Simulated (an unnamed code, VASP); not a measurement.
# SnAs: VASP beside the unnamed code, part 2 of 2

One calculation is typed for both programs; each brings its own data sets and cutoff. How far apart do they land?

VASP 6.6.1 and the unnamed code.

So far: The structure; VASP: relaxation of cell and atoms, r2SCAN with rVV10.

**3. The unnamed code: relaxation of cell and atoms, r2SCAN with rVV10**

Level of this step: the unnamed code beside VASP: Kohn-Sham DFT, plane waves, r2SCAN with rVV10 (unnamed code).

The unnamed code runs on its default PAW (the set named soft_2) files.

The same cell, functional, mesh and smearing now go to the unnamed code, which takes its cutoff from its data sets.

Input file input.yaml:

```yaml
crystal:
  lattice:
    - [0.0, 2.8768709376, 2.8768709376]
    - [2.8768709376, 0.0, 2.8768709376]
    - [2.8768709376, 2.8768709376, 0.0]
  atoms:
    - { symbol: Sn, position: [0.5, 0.5, 0.5] }
    - { symbol: As, position: [0.0, 0.0, 0.0] }
hamiltonian:
  xc: r2scan
  pseudopotentials: { kind: paw }
  dispersion: rvv10
kpoints:
  mp_grid: { grid: [8, 8, 8] }
scf:
  occupations: { method: methfessel_paxton, width: 0.1 }
relax:
  f_tol: 0.01
  max_steps: 60
  cell: { stress_tol: 0.05 }
output:
  forces: true
  stress: true
```

Launch:

```bash
dft run input.yaml --threads 4 --pin off --max-ram 9216MiB --backend cpu --events-out ev --progress --plain --runs-dir out
```

Numbers of over 12 decimals in the logs are rounded to 6 here.

Output:

```text
Engine: dft, x86_64-unknown-linux-gnu
Pseudopotentials: kind: paw
Pseudopotential: Sn, paw, valence charge 14, recommended cutoff 500 eV (meta_gga), Sn.paw
Pseudopotential: As, paw, valence charge 15, recommended cutoff 500 eV (meta_gga), As.paw
Functional definition: r2SCAN+rVV10
  parameter k0 = 0.174
  parameter k1 = 0.065
  parameter a1 = 4.9479
  exchange = r2scan_x(k0 = k0, k1 = k1, a1 = a1)
  correlation = r2scan_c + rvv10(11.95, 0.0093)
Crystal: 2 atoms, lattice volume = 47.620 Å³
Basis set: ecut = 500 eV, 1243 PW (Γ), exchange–correlation on 144×144×144 points (64 copies of the dense FFT grid, shifted against one another)
Bands: 19, of which v1, the nominal top of the filled ones, is band 15 counted from 1 (14 counted from 0)
Symmetry: 48 space group operations
Space group: Fm-3m (ITA 225), of the structure as read, at distance tolerance 3.6e-5 Å
k-points: 29 of 512
Non-local potential: Sn, projectors of the file, l = 0: 2, l = 1: 2, l = 2: 2, l = 3: 2
Non-local potential: As, projectors of the file, l = 0: 2, l = 1: 2, l = 2: 3, l = 3: 1
PAW form: soft (Blöchl's): semilocal exchange-correlation on the pseudo side does not see the compensation charge
rVV10 density: all electrons in the spheres
PAW frozen core: Sn, regenerated for the run's functional (the file was generated under x = pbe(κ = 0.804, μ = 0.219515), c = pbe(β = 0.066725))
PAW frozen core: As, regenerated for the run's functional (the file was generated under x = pbe(κ = 0.804, μ = 0.219515), c = pbe(β = 0.066725))
PAW one-centre angular grid: Sn, 590 points (default); XC on 249 of its mesh's 2787 points in the sphere
PAW one-centre angular grid: As, 590 points (default); XC on 160 Gauss nodes
Initial density: superposition of atomic densities (neutral atoms: chi_scale 0, normalization atom), corrected by the library's trained network
Initial wavefunctions: pseudopotential atomic-orbital guess
Functional: x = r2scan, c = r2scan + rvv10(b = 11.95, C = 0.0093); τ floored in thin density (d = 2e-4 eV/Å³)
SCF iter   1: F=—  HF=-10900.143828 eV  |F-HF|=—  |Δ(HF+E_count)|=         —  Δρ=4.94e-3  dr2=8.22e-3  dr2_τ=1.63e-3  ethr=1.77e-3  ⟨swp⟩=5.5  Hψ=2596  notcnv=0
preconditioner: auto → none  [insulator: Δε(μ)=0.084 eV  Ē_g=19.167 eV  σ=0.100 eV  W_gap=0.51  n_scr=14 (ndim 8)  ℏωp=23.5 eV  f_vac=0.001  D(μ)=1.38/eV (n_scr^D=14)  ε∞_Penn≈2.5]
SCF iter   2: F=—  HF=-10900.160732 eV  |F-HF|=—  |Δ(HF+E_count)|=   1.69e-2  S|Δr|=    0.00e0  Δρ=1.85e-3  dr2=7.47e-4  dr2_τ=4.24e-5  ethr=2.84e-5  ⟨swp⟩=2.0  Hψ=1323  notcnv=0  defer=11
SCF iter   3: F=—  HF=-10900.160894 eV  |F-HF|=—  |Δ(HF+E_count)|=   1.63e-4  S|Δr|=    0.00e0  Δρ=8.38e-4  dr2=1.68e-4  dr2_τ=3.91e-6  ethr=2.58e-6  ⟨swp⟩=2.3  Hψ=798  notcnv=0  defer=11
SCF iter   4: F=—  HF=-10900.160932 eV  |F-HF|=—  |Δ(HF+E_count)|=   3.75e-5  S|Δr|=    0.00e0  Δρ=1.33e-4  dr2=1.19e-5  dr2_τ=2.47e-7  ethr=5.81e-7  ⟨swp⟩=2.0  Hψ=658  notcnv=0  defer=11
SCF iter   5: F=—  HF=-10900.160927 eV  |F-HF|=—  |Δ(HF+E_count)|=   4.70e-6  S|Δr|=    0.00e0  Δρ=2.10e-5  dr2=1.41e-7  dr2_τ=5.25e-9  ethr=4.10e-8  ⟨swp⟩=2.0  Hψ=813  notcnv=0  defer=11
SCF iter   6: F=-10900.160927 eV  HF=-10900.160927 eV  |F-HF|=4.45e-9  |Δ(HF+E_count)|=   4.25e-8  S|Δr|=    0.00e0  Δρ=4.74e-6  dr2=5.05e-9  dr2_τ=1.51e-10  ethr=3.45e-10  ⟨swp⟩=4.2  Hψ=1643  notcnv=0
SCF 1 converged in 6 iterations: F = -10900.160927 eV  dr2 = 5.05e-9
  greatest PAW one-centre occupation: 0.999 electrons in one spin orbital (limit 2), on the As atom at site 1 (counted from 0), in its partial waves of l = 2
relax step   1: F+E_penalty+E_count = -10900.16092716 eV  Δ(F+E_penalty+E_count) = +0.000e0 eV  max|allowed force component| = 1.239e-29 eV/Å  Δτ_max = 0.0000 Å  P = -0.916 GPa  Ω = 47.620 Å³  (6 SCF iters, dr2 threshold 1.00e-7 eV, accepted)
[...]
relax step   2: F+E_penalty+E_count = -10900.16143637 eV  Δ(F+E_penalty+E_count) = -5.092e-4 eV  max|allowed force component| = 3.602e-29 eV/Å  Δτ_max = 0.0000 Å  P = +0.818 GPa  Ω = 46.468 Å³  energy of the carried Pulay correction = +8.361e-5 eV  (8 SCF iters, dr2 threshold 2.00e-7 eV, accepted)
[...]
relax step   3: F+E_penalty+E_count = -10900.16275089 eV  Δ(F+E_penalty+E_count) = -1.315e-3 eV  max|allowed force component| = 4.766e-30 eV/Å  Δτ_max = 0.0000 Å  P = -0.004 GPa  Ω = 47.005 Å³  energy of the carried Pulay correction = +4.443e-5 eV  (7 SCF iters, dr2 threshold 2.00e-7 eV, accepted)
[...]
relax step   4: F+E_penalty+E_count = -10900.16270719 eV  Δ(F+E_penalty+E_count) = +4.370e-5 eV  max|allowed force component| = 2.630e-30 eV/Å  Δτ_max = 0.0000 Å  P = -0.005 GPa  Ω = 47.005 Å³  stress off target by 5.01e-3 GPa  SCF on the basis re-selected at this cell (its energy is not comparable with the rows above)  (6 SCF iters)
basis re-selected at this cell: Δ(F+E_penalty+E_count) = +4.370e-5 eV, ΔP = -0.001 GPa vs the last step (what re-selecting the basis moved, of the pressure what is left beyond the Pulay correction that the steps carried, after the strain that the cell walked since its last selection, with what the two solves' SCF thresholds leave and, on support functions, any second-order correction that the steps lacked; it is no m [...]
SCF converged after 6 iterations
Stability not checked: this state was not tested for a lower state beside it, because cold or Methfessel-Paxton smearing, or corrected tetrahedra, fill the levels in a way that the test cannot read (fill_not_monotonic; see scf.lower_state_search)
Free energy (F): -10900.162707 eV
Harris-Foulkes:  -10900.162707 eV  (|F-HF|=1.82e-12)
Internal energy: -10900.160787 eV  (E = F + TS)
E sigma→0 (E₀):  -10900.162227 eV
Entropy (-TS):   -0.001920 eV (-0.960 meV/atom)
Fermi energy:    10.918612 eV
--- Per-component energies (eV) ---
  E_band       = -318.793962
  E_kinetic    = 289.559987
  E_local      = -2480.000098  (includes V_loc(G=0)·N_el)
  E_nonlocal   = -702.830707
  E_hartree    = 1447.959628
  E_xc         = -446.006811
  E_vxc        = -188.470986  (∫ρ·V_xc dr)
  E_paw        = -6007.067344  (= ΣΔE_a)
  E_vpaw       = -143.890978  (= ΣTr[D̂ρ^β])
  E_aug_tail   = -0.000004  (compensation charges beyond the density's cutoff)
  E_vtau       = 10.919580  (kinetic-family band-sum trace: ∫τ·v_τ [+ j·A + Jᵃ·Aᵃ] dr)
  E_ewald      = -3001.053350
  E_core_change = -0.722088  (= ΣΔE_core)
  E_smearing   = -0.001920  (= −TS)
  E_closure    = 0.000000  (closes the sum)
  Σ components = -10900.162707   (vs F -10900.162707, Δ=0.00e0)
--- Forces (eV/Å), atoms counted from 1 ---
  atom   1  Sn     0.00000000     0.00000000     0.00000000
  atom   2  As     0.00000000     0.00000000     0.00000000
  max |Σ_I F_I| component: 5.26e-30 eV/Å
--- Stress (GPa, compression-positive) ---
       -0.005010       0.000000      -0.000000
        0.000000      -0.005010      -0.000000
        0.000000       0.000000      -0.005010
  P = ⅓ Tr σ = -0.0050 GPa (-0.050 kbar)
--- Relaxed structure (3 steps of the walk, 3 accepted, 1 SCFs on fresh bases) ---
  F+E_penalty+E_count = -10900.16270719 eV   max|allowed force component| = 2.630e-30 eV/Å   (the final SCF, on the basis selected at the relaxed cell)
  cell:  # Å, volume = 47.0046 Å³
    - [0, 2.864421, 2.864421]
    - [2.864421, 0, 2.864421]
    - [2.864421, 2.864421, 0]
  atoms:
    - { symbol: Sn, position: [0.5, 0.5, 0.5] }
    - { symbol: As, position: [0, 0, 0] }
```

The job ended after 8.1 s (4 threads of Intel Xeon Platinum 8488C (Sapphire Rapids), shared host; peak memory 0.65 GiB).

**4. Differences**

Known differences besides the PAW data sets themselves: VASP keeps PBE cores, the unnamed code makes them for the functional; both relaxations stop at a tolerance, which leaves soft axes loose, and VASP keeps its plane-wave basis; the data sets hold 29 valence electrons in the unnamed code (default PAW (the set named soft_2) files) and 19 in VASP; the cutoff is 500 eV in the unnamed code and 450 eV in VASP; the unnamed code adds a Pulay correction to the stress that steers its cell, VASP none. Total energies have different zeros and are not compared.

The two programs side by side:

```
                                         quantity  unnamed  VASP  difference
                                      volume (Å³)   47.00  47.16     -0.32 %
edge a after relaxation, in the typed setting (Å)   4.051  4.055     -0.11 %
```

The walks stopped with -0.01 GPa left in the unnamed code and 0.02 GPa in VASP; each walk ends within a tolerance, so the volume difference is uncertain by about these residues over the bulk modulus, most in soft cells.

**5. Outcome**

```yaml
difference_in_volume_relaxation_of_cell_and_atoms_r2scan_with_rvv10: -0.32 %
```

**Reading.** The difference in volume is -0.32 % (relaxation of cell and atoms, r2SCAN with rVV10), within the 1.2 % picked in this series as the mark of a large difference, as far as the stopping tolerances let one tell. Differences of this kind measure data sets and numerical settings, not the functional's error against experiment.

[Lines on the potential files, build, host, timing and source positions are cut from VASP's logs without a mark.]

[Logs are printed without paths, hosts, clocks, repeated set-up lines and the standing remarks that a program may print on its own settings, such as how far it seeks lower states.]

[Hosts, paths, dates, database ids (printed as entryN), source tags and the programs' standing remarks are cut or masked in the printed files.]
